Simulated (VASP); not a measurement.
# TiPd (Pmma) in VASP: a series of runs

The runs below take TiPd through single point, with PBEsol.

All numbers are computed with VASP 6.6.1; they aren't measurements. Logs are shortened: lines on timing, memory, paths and dates and some standing lists are left out, and cuts for length are marked.

### 1 The cell of the first run

The structure is orthorhombic, space group Pmma (No. 51). The conventional cell has a = 4.601 Å, b = 2.793 Å, c = 4.908 Å, α = 90.00°, β = 90.00°, γ = 90.00°. Within 3.6 Å of Pd (site symmetry mm2) lie 8 Ti at 2.75 to 2.89 Å and 4 Pd at 2.79 to 2.94 Å. Ti (site symmetry mm2) has 8 Pd at 2.75 to 2.89 Å and 4 Ti at 2.79 to 3.04 Å within 3.6 Å.

### 2 Single point, PBEsol (volume scaled by 1.02)

INCAR reads:

```
PREC = Accurate ; ENCUT = 520
EDIFF = 1E-6 ; ISMEAR = -1
SIGMA = 0.05 ; LREAL = False
LASPH = True ; NELM = 60
ALGO = Fast ; ISIF = 2
LWAVE = False ; LCHARG = False
GGA = PS ; NBANDS = 30
```

KPOINTS reads:

```
regular mesh
0
Gamma
  6 10 6
```

POSCAR reads:

```
TiPd
1.0
    4.6007206352      0.0000000000      0.0000000000
    0.0000000000      2.7934686050      0.0000000000
    0.0000000000      0.0000000000      4.9080721834
Pd Ti
2 2
Direct
    0.7500000000      0.5000000000      0.8133955200
    0.2500000000      0.5000000000      0.1866044800
    0.7500000000      0.0000000000      0.2975221400
    0.2500000000      0.0000000000      0.7024778600
```

Potentials or basis: VASP PAW PBE potentials, release 64 (Pd, Ti_sv).

Run with:

```console
$ cat potpaw_PBE.64/Pd/POTCAR potpaw_PBE.64/Ti_sv/POTCAR > POTCAR
$ mpirun -np 1 vasp_std > vasp.out
```

OUTCAR:

```text
PREC = Accurate
   ENCUT = 520
   EDIFF = 1E-6
   ISMEAR = -1
   LREAL = False
   LASPH = True
   NELM = 60
   ISIF = 2
   GGA = PS

 ion  position               nearest neighbor table
   1  0.750  0.500  0.813-   4 2.75   4 2.75   4 2.75   4 2.75   3 2.76   3 2.76   3 2.89   3 2.89
                             2 2.94   2 2.94
   2  0.250  0.500  0.187-   3 2.75   3 2.75   3 2.75   3 2.75   4 2.76   4 2.76   4 2.89   4 2.89
                             1 2.94   1 2.94
   3  0.750  0.000  0.298-   2 2.75   2 2.75   2 2.75   2 2.75   1 2.76   1 2.76   1 2.89   1 2.89

   4  0.250  0.000  0.702-   1 2.75   1 2.75   1 2.75   1 2.75   2 2.76   2 2.76   2 2.89   2 2.89

  LATTYP: Found a simple orthorhombic cell.
 ALAT       =     2.7934686050
 B/A-ratio  =     1.6469562704
 C/A-ratio  =     1.7569813295

  Lattice vectors:

 A1 = (   0.0000000000,  -2.7934686050,   0.0000000000)
 A2 = (   4.6007206352,   0.0000000000,   0.0000000000)
 A3 = (   0.0000000000,   0.0000000000,   4.9080721834)

Analysis of symmetry for initial positions (statically):
=====================================================================
 Subroutine PRICEL returns:
 Original cell was already a primitive cell.

 Routine SETGRP: Setting up the symmetry group for a
 simple orthorhombic supercell.

 Subroutine GETGRP returns: Found  8 space group operations
 (whereof  4 operations were pure point group operations)
 out of a pool of  8 trial point group operations.

The static configuration has the point symmetry C_2h.
 The point group associated with its full space group is D_2h.

Analysis of symmetry for dynamics (positions and initial velocities):
=====================================================================
 Subroutine PRICEL returns:
 Original cell was already a primitive cell.

 Routine SETGRP: Setting up the symmetry group for a
 simple orthorhombic supercell.

 Subroutine GETGRP returns: Found  8 space group operations
 (whereof  4 operations were pure point group operations)
 out of a pool of  8 trial point group operations.

The dynamic configuration has the point symmetry C_2h.
 The point group associated with its full space group is D_2h.

 Subroutine INISYM returns: Found  8 space group operations
 (whereof  4 operations are pure point group operations),
 and found     1 'primitive' translations

----------------------------------------------------------------------------------------

                                     Primitive cell

  volume of cell :      63.0784

  direct lattice vectors                    reciprocal lattice vectors
     4.600720635  0.000000000  0.000000000     0.217357253  0.000000000  0.000000000
     0.000000000  2.793468605  0.000000000     0.000000000  0.357977891  0.000000000
     0.000000000  0.000000000  4.908072183     0.000000000  0.000000000  0.203745985

  length of vectors
     4.600720635  2.793468605  4.908072183     0.217357253  0.357977891  0.203745985

  position of ions in fractional coordinates (direct lattice)
     0.750000000  0.500000000  0.813395520
     0.250000000  0.500000000  0.186604480
     0.750000000  0.000000000  0.297522140
     0.250000000  0.000000000  0.702477860

  ion indices of the primitive-cell ions
   primitive index   ion index
                 1           1
                 2           2
                 3           3
                 4           4

----------------------------------------------------------------------------------------

 KPOINTS: regular mesh

Automatic generation of k-mesh.
 Grid dimensions read from file:
 generate k-points for:    6   10    6

 Generating k-lattice:

  Cartesian coordinates                     Fractional coordinates (reciprocal lattice)
     0.036226209  0.000000000  0.000000000     0.166666667  0.000000000  0.000000000
     0.000000000  0.035797789  0.000000000     0.000000000  0.100000000  0.000000000
     0.000000000  0.000000000  0.033957664     0.000000000  0.000000000  0.166666667

  Length of vectors
     0.036226209  0.035797789  0.033957664

  Shift w.r.t. Gamma in fractional coordinates (k-lattice)
     0.000000000  0.000000000  0.000000000

 Subroutine IBZKPT returns following result:
 ===========================================

 Found     96 irreducible k-points:

 Following reciprocal coordinates:
            Coordinates               Weight
  0.000000  0.000000  0.000000      1.000000
  0.166667  0.000000  0.000000      2.000000
  0.333333  0.000000  0.000000      2.000000
  0.500000  0.000000  0.000000      1.000000
  0.000000  0.100000  0.000000      2.000000
  0.166667  0.100000  0.000000      4.000000
[... 16 lines left out ...]
  0.333333  0.500000  0.000000      2.000000
  0.500000  0.500000  0.000000      1.000000
 [... further k-points ...]
   k-points           NKPTS =     96   k-points in BZ     NKDIM =     96   number of bands    NBANDS=     30
   number of dos      NEDOS =    301   number of ions     NIONS =      4
   total plane-waves  NPLWV =  34560
   dimension x,y,z NGX =    36 NGY =   24 NGZ =   40
   dimension x,y,z NGXF=    72 NGYF=   48 NGZF=   80
   ions per type =               2   2
   NGX,Y,Z   is equivalent  to a cutoff of  13.01, 14.28, 13.55 a.u.
   NGXF,Y,Z  is equivalent  to a cutoff of  26.02, 28.57, 27.10 a.u.
 SYSTEM =  unknown system
   PREC   = accura    normal or accurate (medium, high low for compatibility)
   ISTART =      0    job   : 0-new  1-cont  2-samecut
   ICHARG =      2    charge: 1-file 2-atom 10-const
   ISPIN  =      1    spin polarized calculation?
   LNONCOLLINEAR =      F non collinear calculations
   LSORBIT =      F    spin-orbit coupling
   LASPH  =      T    aspherical Exc in radial PAW
   ENCUT  =  520.0 eV  38.22 Ry    6.18 a.u.   8.55  5.19  9.13*2*pi/ulx,y,z
   NELM   =     60;   NELMIN=  2; NELMDL= -5     # of ELM steps
   EDIFF  = 0.1E-05   stopping-criterion for ELM
   LREAL  =      F    real-space projection
   EDIFFG = 0.1E-04   stopping-criterion for IOM
   NSW    =      0    number of steps for IOM
   IBRION =     -1    ionic relax: 0-MD 1-quasi-New 2-CG
   NFREE  =      0    steps in history (QN), initial steepest desc. (CG)
   ISIF   =      2    stress and relaxation
   ISYM   =      2    0-nonsym 1-usesym 2-fastsym
   POTIM  = 0.5000    time-step for ionic-motion
   TEBEG  =    0.0;   TEEND  =   0.0 temperature during run
   PSTRESS=    0.0 pullay stress
   NELECT =      44.0000    total number of electrons
   NUPDOWN=      -1.0000    fix difference up-down
   EMIN   =  10.00;   EMAX   =-10.00  energy-range for DOS
   EFERMI =   0.00;   METHOD = LEGACY
   ISMEAR =    -1;   SIGMA  =   0.05  broadening in eV -4-tet -1-fermi 0-gaus
   EFERMI_NEDOS =   21; number of points for ismear=-14 and -15
   IALGO  =     68    algorithm
   IMIX   =      4    mixing-type and parameters
     AMIX     =   0.40;   BMIX     =  1.00
     AMIX_MAG =   1.60;   BMIX_MAG =  1.00
  volume/ion in A,a.u.               =      15.77       106.42
  Fermi-wavevector in a.u.,A,eV,Ry     =   1.451885  2.743665 28.680670  2.107970
  Thomas-Fermi vector in A             =   2.569331
   LORBIT       =      0    0 simple, 1 ext, 2 COOP (PROOUT), +10 PAW based schemes
   GGA     = PS    functional components
   LHFCALC =     F    Hartree Fock is set to
   AEXX    =    0.0000 exact exchange contribution
   IVDW    =     0    specifies the selected vdW correction
   LEPSILON=     F    determine dielectric tensor
   LRPA    =     F    only Hartree local field effects (RPA)
 non-spin polarized calculation
 RMM-DIIS sequential band-by-band and
  energy-cutoff  :      520.00
  volume of cell :       63.08
 maximum number of plane-waves:      1720
 NGX is ok and might be reduce to    36
   NGX = 17   NGY = 11   NGZ = 19

 number of electron      44.0000009 magnetization

 Free energy of the ion-electron system (eV)
  ---------------------------------------------------
  ext. energy  EPLUGINS =         0.00000000
  ---------------------------------------------------
  free energy    TOTEN  =       -30.83759131 eV

  energy without entropy =      -30.80105606  energy(sigma->0) =      -30.81932369

 E-fermi :   9.5437     XC(G=0): -12.5466

 val. band max:        9.5431810132   @ k =   0.1667   0.4000   0.5000
 cond. band min:       9.5442285287   @ k =   0.5000   0.0000   0.1667
 fundamental gap:      0.0010475155
 Fermi energy:         9.5437374245

 k-point     1 :       0.0000    0.0000    0.0000
  band No.  band energies     occupation
      1     -47.4539      2.00000
      2     -47.4276      2.00000
      3     -23.9081      2.00000
      4     -23.8895      2.00000
      5     -23.7854      2.00000
      6     -23.7737      2.00000
[... 22 lines left out ...]
     29      12.1271      0.00000
     30      12.2886      0.00000

 k-point     2 :       0.1667    0.0000    0.0000
  band No.  band energies     occupation
      1     -47.4520      2.00000
      2     -47.4292      2.00000
      3     -23.9085      2.00000
      4     -23.8895      2.00000
      5     -23.7848      2.00000
      6     -23.7776      2.00000
[... 22 lines left out ...]
     29      11.9659      0.00000
     30      12.0528      0.00000

 k-point     3 :       0.3333    0.0000    0.0000
  band No.  band energies     occupation
      1     -47.4469      2.00000
      2     -47.4338      2.00000
      3     -23.9067      2.00000
      4     -23.8923      2.00000
      5     -23.7848      2.00000
      6     -23.7841      2.00000
[... 22 lines left out ...]
     29      12.0221      0.00000
     30      12.1085      0.00000

 k-point     4 :       0.5000    0.0000    0.0000
  band No.  band energies     occupation
      1     -47.4402      2.00000
      2     -47.4402      2.00000
      3     -23.8999      2.00000
      4     -23.8999      2.00000
      5     -23.7859      2.00000
      6     -23.7859      2.00000
[... 616 lines left out ...]
     29      12.6915      0.00000
     30      14.1338      0.00000

 k-point    23 :       0.3333    0.5000    0.0000
  band No.  band energies     occupation
      1     -47.3829      2.00000
      2     -47.3707      2.00000
      3     -23.9004      2.00000
      4     -23.8828      2.00000
      5     -23.8443      2.00000
      6     -23.8364      2.00000
[... 22 lines left out ...]
     29      12.6569      0.00000
     30      14.6235      0.00000

 k-point    24 :       0.5000    0.5000    0.0000
  band No.  band energies     occupation
      1     -47.3768      2.00000
      2     -47.3768      2.00000
      3     -23.8907      2.00000
      4     -23.8907      2.00000
      5     -23.8395      2.00000
      6     -23.8395      2.00000
[... 22 lines left out ...]
     29      13.1691      0.00000
     30      13.1692      0.00000

 [... further k-points ...]
[... 5 lines left out ...]
  --------------------------------------------------------------------------------------
  -------------------------------------------------------------------------------------
  Total       -2.9668713     -2.9858469     -2.8695440      0.0000000      0.0000000     -0.0000000
  in kB      -75.3578843    -75.8398604    -72.8857915      0.0000000      0.0000000     -0.0000000
  external PRESSURE =     -74.6945121 kB  Pullay stress =       0.0000000 kB

 VOLUME and BASIS-vectors are now :
 -----------------------------------------------------------------------------
  energy-cutoff  :      520.00
  volume of cell :       63.08
      direct lattice vectors                 reciprocal lattice vectors
     4.600720635  0.000000000  0.000000000     0.217357253  0.000000000  0.000000000
     0.000000000  2.793468605  0.000000000     0.000000000  0.357977891  0.000000000
     0.000000000  0.000000000  4.908072183     0.000000000  0.000000000  0.203745985

 POSITION                                       TOTAL-FORCE (eV/Angst)
 -----------------------------------------------------------------------------------
      3.45054      1.39673      3.99220        -0.000000      0.000000      0.004430
      1.15018      1.39673      0.91587         0.000000     -0.000000     -0.004430
      3.45054      0.00000      1.46026        -0.000000      0.000000     -0.062154
      1.15018      0.00000      3.44781         0.000000      0.000000      0.062154
 -----------------------------------------------------------------------------------
    total drift:                                0.000000      0.000000     -0.000000

  FREE ENERGIE OF THE ION-ELECTRON SYSTEM (eV)
  ---------------------------------------------------
  free  energy   TOTEN  =       -30.8375913091 eV

  energy  without entropy=      -30.8010560642  energy(sigma->0) =      -30.81932369
```

Run time: 5.6 min. Hardware: 1 thread of Intel Xeon Platinum 8488C (Sapphire Rapids), shared host; peak memory 0.29 GiB.

Results:

- Free energy: -30.8376 eV
- Pressure: -7.5 GPa
- Largest force: 0.062 eV/Å
- Band gap on the k mesh: zero (band 22 reaches 10.43 eV, above the bottom of band 23 at 8.86 eV)

Forces in eV/Å, atoms in the order of the input:
```
Pd   0.000  0.000  0.004
Pd   0.000  0.000 -0.004
Ti   0.000  0.000 -0.062
Ti   0.000  0.000  0.062
```

Stress tensor (GPa, compression positive):
```
-7.54  0.00  0.00
 0.00 -7.58  0.00
 0.00  0.00 -7.29
```

Caveat: the PAW data sets were made with another functional, which shifts forces and pressure a little.

### 3 Single point, PBEsol (volume scaled by 1.04)

INCAR reads:

```
SYSTEM = TiPd
  PREC = Accurate
  ENCUT = 520
  EDIFF = 1E-6
  ISMEAR = -1
  SIGMA = 0.05
  LREAL = .False.
  LASPH = .True.
  NELM = 60
  ALGO = Fast
  ISIF = 2
  LWAVE = .False.
  LCHARG = .False.
  GGA = PS
  NBANDS = 30
```

KPOINTS reads:

```
regular mesh
0
Gamma
  6 10 6
  0 0 0
```

POSCAR reads:

```
TiPd
1.0
    4.6305962817      0.0000000000      0.0000000000
    0.0000000000      2.8116085198      0.0000000000
    0.0000000000      0.0000000000      4.9399436751
Pd Ti
2 2
Direct
    0.7500000000      0.5000000000      0.8133955200
    0.2500000000      0.5000000000      0.1866044800
    0.7500000000      0.0000000000      0.2975221400
    0.2500000000      0.0000000000      0.7024778600
```

Potentials or basis: VASP PAW PBE potentials, release 64 (Pd, Ti_sv).

Run with:

```console
$ cat potpaw_PBE.64/Pd/POTCAR potpaw_PBE.64/Ti_sv/POTCAR > POTCAR
$ mpirun -np 1 vasp_std > vasp.out
```

Wall time 4.8 min (1 thread of Intel Xeon Platinum 8488C (Sapphire Rapids), shared host); peak memory 0.29 GiB.

Results (log left out):

* Free energy: -30.7729 eV
* Pressure: -9.8 GPa
* Largest force: 0.108 eV/Å
* Band gap on the k mesh: zero (band 22 reaches 10.15 eV, above the bottom of band 23 at 8.62 eV)

Forces on the atoms (eV/Å):
```
Pd   0.000  0.000  0.016
Pd   0.000  0.000 -0.016
Ti   0.000  0.000 -0.108
Ti   0.000  0.000  0.108
```

Stress tensor (GPa, compression positive):
```
-9.94  0.00  0.00
 0.00 -9.90  0.00
 0.00  0.00 -9.51
```

Levels at points of the mesh, in eV from the Fermi level:
```csv
k point,band 20,band 21,band 22,band 23,band 24,band 25
"(0.00, 0.00, 0.00)",-1.74,-0.66,-0.24,-0.08,0.27,0.45
"(0.50, 0.00, 0.00)",-2.17,-0.64,-0.64,0.43,0.43,0.73
"(0.00, 0.50, 0.00)",-1.37,-1.20,-0.67,0.02,0.32,0.76
"(0.50, 0.50, 0.00)",-0.61,-0.53,-0.53,0.30,0.30,0.76
"(0.00, 0.00, 0.50)",-2.19,-0.92,-0.41,-0.29,0.06,0.17
"(0.50, 0.00, 0.50)",-2.07,-1.49,-1.49,-0.66,-0.66,0.80
"(0.00, 0.50, 0.50)",-0.36,-0.22,0.27,0.31,0.38,0.55
"(0.50, 0.50, 0.50)",0.00,0.87,0.87,1.02,1.02,1.25
```

Caveat: the PAW data sets were made with another functional, which shifts forces and pressure a little.
